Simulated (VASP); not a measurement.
# VASP on Mg3ScAlCo: levels and jobs varied, part 2 of 6

Aim: see what Mg3ScAlCo gives as the level of theory, the job and the settings change. The cell is invented: it takes the structure of a Materials Project entry for YAlCo4 (space group 187 there), with some of its atoms replaced by other elements, volume scaled by an estimate. It may not be a known or stable phase. Left out of this account: 1 further run (ase bfgs: it ended without a result to show).

VASP 6.6.1, plane waves and PAW; the level of theory is named at each step.

Still holding for the runs below: The cell holds one magnetic atom, so no antiferromagnetic order fits into it. The k-mesh is coarse for a metal.

So far, pressure (GPa): step 2 (relaxation of the start cell) -0.0575.

### 3. Reference run

Level of this step: PBE, spin-polarised from a ferromagnetic start (one magnetic atom a cell); plane waves and PAW (Co, Sc_sv, Al, Mg); invented cell (VASP).

A single point gives energy, forces and stress at these settings.

INCAR

```
SYSTEM = Mg3ScAlCo
PREC = Accurate
ENCUT = 400
EDIFF = 1E-06
NELM = 100
ISMEAR = -1
SIGMA = 0.05
LREAL = .FALSE.
ALGO = Normal
GGA = PE
ISPIN = 2
MAGMOM = 2 0 0 0 0 0
LMAXMIX = 4
LORBIT = 11
LWAVE = .FALSE.
LCHARG = .FALSE.
KPAR = 2
ISIF = 2
```

POSCAR

```
Mg3ScAlCo
1.0
    5.4119124085      0.0000000000      0.0000000000
   -2.7059562042      4.6868535305      0.0000000000
    0.0000000000      0.0000000000      4.5293290425
Co Sc Al Mg
1 1 1 3
Direct
    0.3333333300      0.6666666700      0.0000000000
    0.6666666700      0.3333333300      0.0000000000
    0.0000000000      0.0000000000      0.0000000000
    0.6582031009      0.8291015455      0.5000000000
    0.1708984545      0.8291015455      0.5000000000
    0.1708984545      0.3417968991      0.5000000000
```

KPOINTS

```
Automatic mesh
0
Gamma
6 6 6
0 0 0
```

Potentials, in the order of the species: Co, Sc_sv, Al and Mg (PBE family, release 64).

Launch:

```sh
> mpirun -np 2 vasp_std
```

The program printed:

```text
[... set-up lines as in an earlier step ...]
 entering main loop
       N       E                     dE             d eps       ncg     rms          rms(c)
DAV:   1     0.208684265467E+03    0.20868E+03   -0.10336E+04  2264   0.107E+03
DAV:   2    -0.120705897278E+02   -0.22075E+03   -0.21745E+03  2356   0.413E+02
DAV:   3    -0.233824411809E+02   -0.11312E+02   -0.10715E+02  3232   0.927E+01
DAV:   4    -0.238329710474E+02   -0.45053E+00   -0.44192E+00  3181   0.155E+01
DAV:   5    -0.238465673656E+02   -0.13596E-01   -0.13538E-01  3119   0.311E+00    0.119E+01
DAV:   6    -0.296631606185E+02   -0.58166E+01   -0.10289E+02  2812   0.107E+02    0.268E+01
DAV:   7    -0.208740579690E+02    0.87891E+01   -0.27201E+01  2948   0.716E+01    0.342E+00
DAV:   8    -0.210822104363E+02   -0.20815E+00   -0.41937E+00  3238   0.140E+01    0.461E+00
DAV:   9    -0.210815448264E+02    0.66561E-03   -0.22703E+00  3190   0.138E+01    0.410E+00
DAV:  10    -0.209660877607E+02    0.11546E+00   -0.38854E-01  3558   0.576E+00    0.114E+00
DAV:  11    -0.209606682571E+02    0.54195E-02   -0.45826E-02  3723   0.166E+00    0.365E-01
DAV:  12    -0.209606164612E+02    0.51796E-04   -0.35769E-03  3010   0.448E-01    0.118E-01
DAV:  13    -0.209609109224E+02   -0.29446E-03   -0.14482E-03  3265   0.267E-01    0.208E-01
DAV:  14    -0.209609164858E+02   -0.55635E-05   -0.56518E-04  3204   0.186E-01    0.116E-01
DAV:  15    -0.209610477934E+02   -0.13131E-03   -0.12315E-03  3311   0.270E-01    0.764E-02
DAV:  16    -0.209610393424E+02    0.84511E-05   -0.43937E-05  2624   0.512E-02    0.808E-02
DAV:  17    -0.209610874492E+02   -0.48107E-04   -0.19068E-04  3228   0.116E-01    0.734E-02
DAV:  18    -0.209611897432E+02   -0.10229E-03   -0.15449E-03  3325   0.315E-01    0.440E-02
DAV:  19    -0.209612608560E+02   -0.71113E-04   -0.10194E-03  3575   0.239E-01    0.340E-02
DAV:  20    -0.209612901277E+02   -0.29272E-04   -0.25850E-04  3532   0.123E-01    0.299E-02
DAV:  21    -0.209613045131E+02   -0.14385E-04   -0.82083E-05  3521   0.706E-02    0.262E-02
DAV:  22    -0.209613272040E+02   -0.22691E-04   -0.49122E-04  3395   0.180E-01    0.160E-02
DAV:  23    -0.209613435604E+02   -0.16356E-04   -0.16307E-03  3431   0.320E-01    0.534E-03
DAV:  24    -0.209613523091E+02   -0.87487E-05   -0.52684E-05  2711   0.441E-02    0.259E-03
DAV:  25    -0.209613531530E+02   -0.84394E-06   -0.45253E-06  2336   0.153E-02
   1 F= -.20961353E+02 E0= -.20941964E+02  d E =-.387783E-01  mag=     0.3169
```

The job ended after 36 s (2 MPI ranks of Intel Xeon 6975P-C (Granite Rapids), shared host; peak memory 0.51 GiB).

From OUTCAR (step 3):

```text
  LATTYP: Found a hexagonal cell.
 ALAT       =     5.4119124085
 C/A-ratio  =     0.8369183942

The static configuration has the point symmetry D_3h.

 Found     28 irreducible k-points:

   dimension x,y,z NGX =    36 NGY =   36 NGZ =   30
   dimension x,y,z NGXF=    72 NGYF=   72 NGZF=   60

   ENCUT  =  400.0 eV  29.40 Ry    5.42 a.u.   8.83  8.83  7.39*2*pi/ulx,y,z

   NELECT =      29.0000    total number of electrons

 E-fermi :   4.3367

 spin component 1
 k-point     1 :       0.0000    0.0000    0.0000
  band No.  band energies     occupation
    ...
     11       3.2086      1.00000
     12       3.2405      1.00000
     13       3.4184      1.00000
     14       3.4184      1.00000
     15       3.7822      0.99998
     16       4.8143      0.00007
     17       4.8143      0.00007
     18       5.5786      0.00000
     19       5.5786      0.00000

 k-point     2 :       0.1667    0.0000    0.0000
  band No.  band energies     occupation
    ...
     11       3.1871      1.00000
     12       3.3545      1.00000
     13       3.4071      1.00000
     14       3.6963      1.00000
     15       4.0153      0.99839
     16       4.9464      0.00001
     17       4.9509      0.00000
     18       5.5834      0.00000
     19       5.7149      0.00000

 k-point     3 :       0.3333   -0.0000    0.0000
  band No.  band energies     occupation
    ...
     10       2.8322      1.00000
     11       3.1451      1.00000
     12       3.2806      1.00000
     13       3.6981      1.00000
     14       3.7100      1.00000
     15       4.4940      0.04123
     16       5.1580      0.00000
     17       5.5488      0.00000
     18       5.5924      0.00000
     19       5.7167      0.00000

 k-point     4 :       0.5000    0.0000    0.0000
  band No.  band energies     occupation
    ...
     10       2.9043      1.00000
     11       3.1247      1.00000
     12       3.2617      1.00000
     13       3.7041      1.00000
     14       3.9020      0.99983
     15       4.6709      0.00125
     16       5.2484      0.00000
     17       5.4812      0.00000
     18       5.5967      0.00000
     19       5.6389      0.00000

  Total       -0.0638221     -0.0638221     -0.0310578     -0.0000000      0.0000000     -0.0000000
  in kB       -0.8900530     -0.8900530     -0.4331268     -0.0000000      0.0000000     -0.0000000
  external PRESSURE =      -0.7377443 kB  Pullay stress =       0.0000000 kB

  energy-cutoff  :      400.00
  volume of cell :      114.89
      direct lattice vectors                 reciprocal lattice vectors
     5.411912409  0.000000000  0.000000000     0.184777566  0.106681379  0.000000000
    -2.705956204  4.686853530  0.000000000     0.000000000  0.213362759  0.000000000
     0.000000000  0.000000000  4.529329042     0.000000000  0.000000000  0.220783253

 POSITION                                       TOTAL-FORCE (eV/Angst)
 -----------------------------------------------------------------------------------
     -0.00000      3.12457      0.00000         0.000000      0.000000     -0.000000
      2.70596      1.56228      0.00000         0.000000      0.000000     -0.000000
      0.00000      0.00000      0.00000         0.000000      0.000000     -0.000000
      1.31863      3.88588      2.26466        -0.000897     -0.000518      0.000000
     -1.31863      3.88588      2.26466         0.000897     -0.000518      0.000000
      0.00000      1.60195      2.26466         0.000000      0.001036      0.000000
 -----------------------------------------------------------------------------------
    total drift:                               -0.000026      0.000015     -0.000000

  FREE ENERGIE OF THE ION-ELECTRON SYSTEM (eV)
  ---------------------------------------------------
  free  energy   TOTEN  =       -20.9613531530 eV

  energy  without entropy=      -20.9225748145  energy(sigma->0) =      -20.94196398

 total charge
# of ion       s       p       d       tot
------------------------------------------
    1        0.391   0.277   7.348   8.016
    2        2.186   6.086   0.915   9.187
    3        0.424   0.378   0.000   0.802
    4        0.224   0.184   0.024   0.432
    5        0.224   0.184   0.024   0.432
    6        0.224   0.184   0.024   0.432
--------------------------------------------------
tot          3.672   7.293   8.335  19.300

 magnetization (x)
# of ion       s       p       d       tot
------------------------------------------
    1        0.002   0.001   0.356   0.359
    2       -0.003  -0.002  -0.025  -0.030
    3        0.001  -0.001   0.000  -0.000
    4       -0.001   0.001  -0.000  -0.000
    5       -0.001   0.001  -0.000  -0.000
    6       -0.001   0.001  -0.000  -0.000
--------------------------------------------------
tot         -0.002   0.000   0.330   0.329

[... 3 parts as in an earlier step ...]

[... 10 further parts left out ...]
```

Numbers from this step:

* SCF cycles: 25
* Fermi energy: 4.337 eV
* pressure: -0.07377 GPa
* moment of the cell, from the last line of the log: 0.3169 μB

Spin moment in the PAW sphere by atom:

| atom | spin moment in the PAW sphere (μB) |
| --- | --- |
| Co1 | 0.359 |
| Sc2 | -0.030 |
| Al3 | 0.000 |
| Mg4 | 0.000 |
| Mg5 | 0.000 |
| Mg6 | 0.000 |

The pressure is -0.07 GPa and the largest force 0.001 eV/Å.

(Continued in part 3 of 6.)

[Lines on the potential files, build, host, timing and source positions are cut from VASP's logs without a mark.]

[Logs are printed without paths, hosts, clocks, repeated set-up lines and the standing remarks that a program may print on its own settings, such as how far it seeks lower states.]

[Hosts, paths, dates, database ids (printed as entryN), source tags and the programs' standing remarks are cut or masked in the printed files.]

[A measured line is paired with the nearest computed mode of its activity, which favours agreement.]

[In band tables of VASP the shares of atoms and orbitals are scaled to a sum of 1 inside the atoms' spheres.]
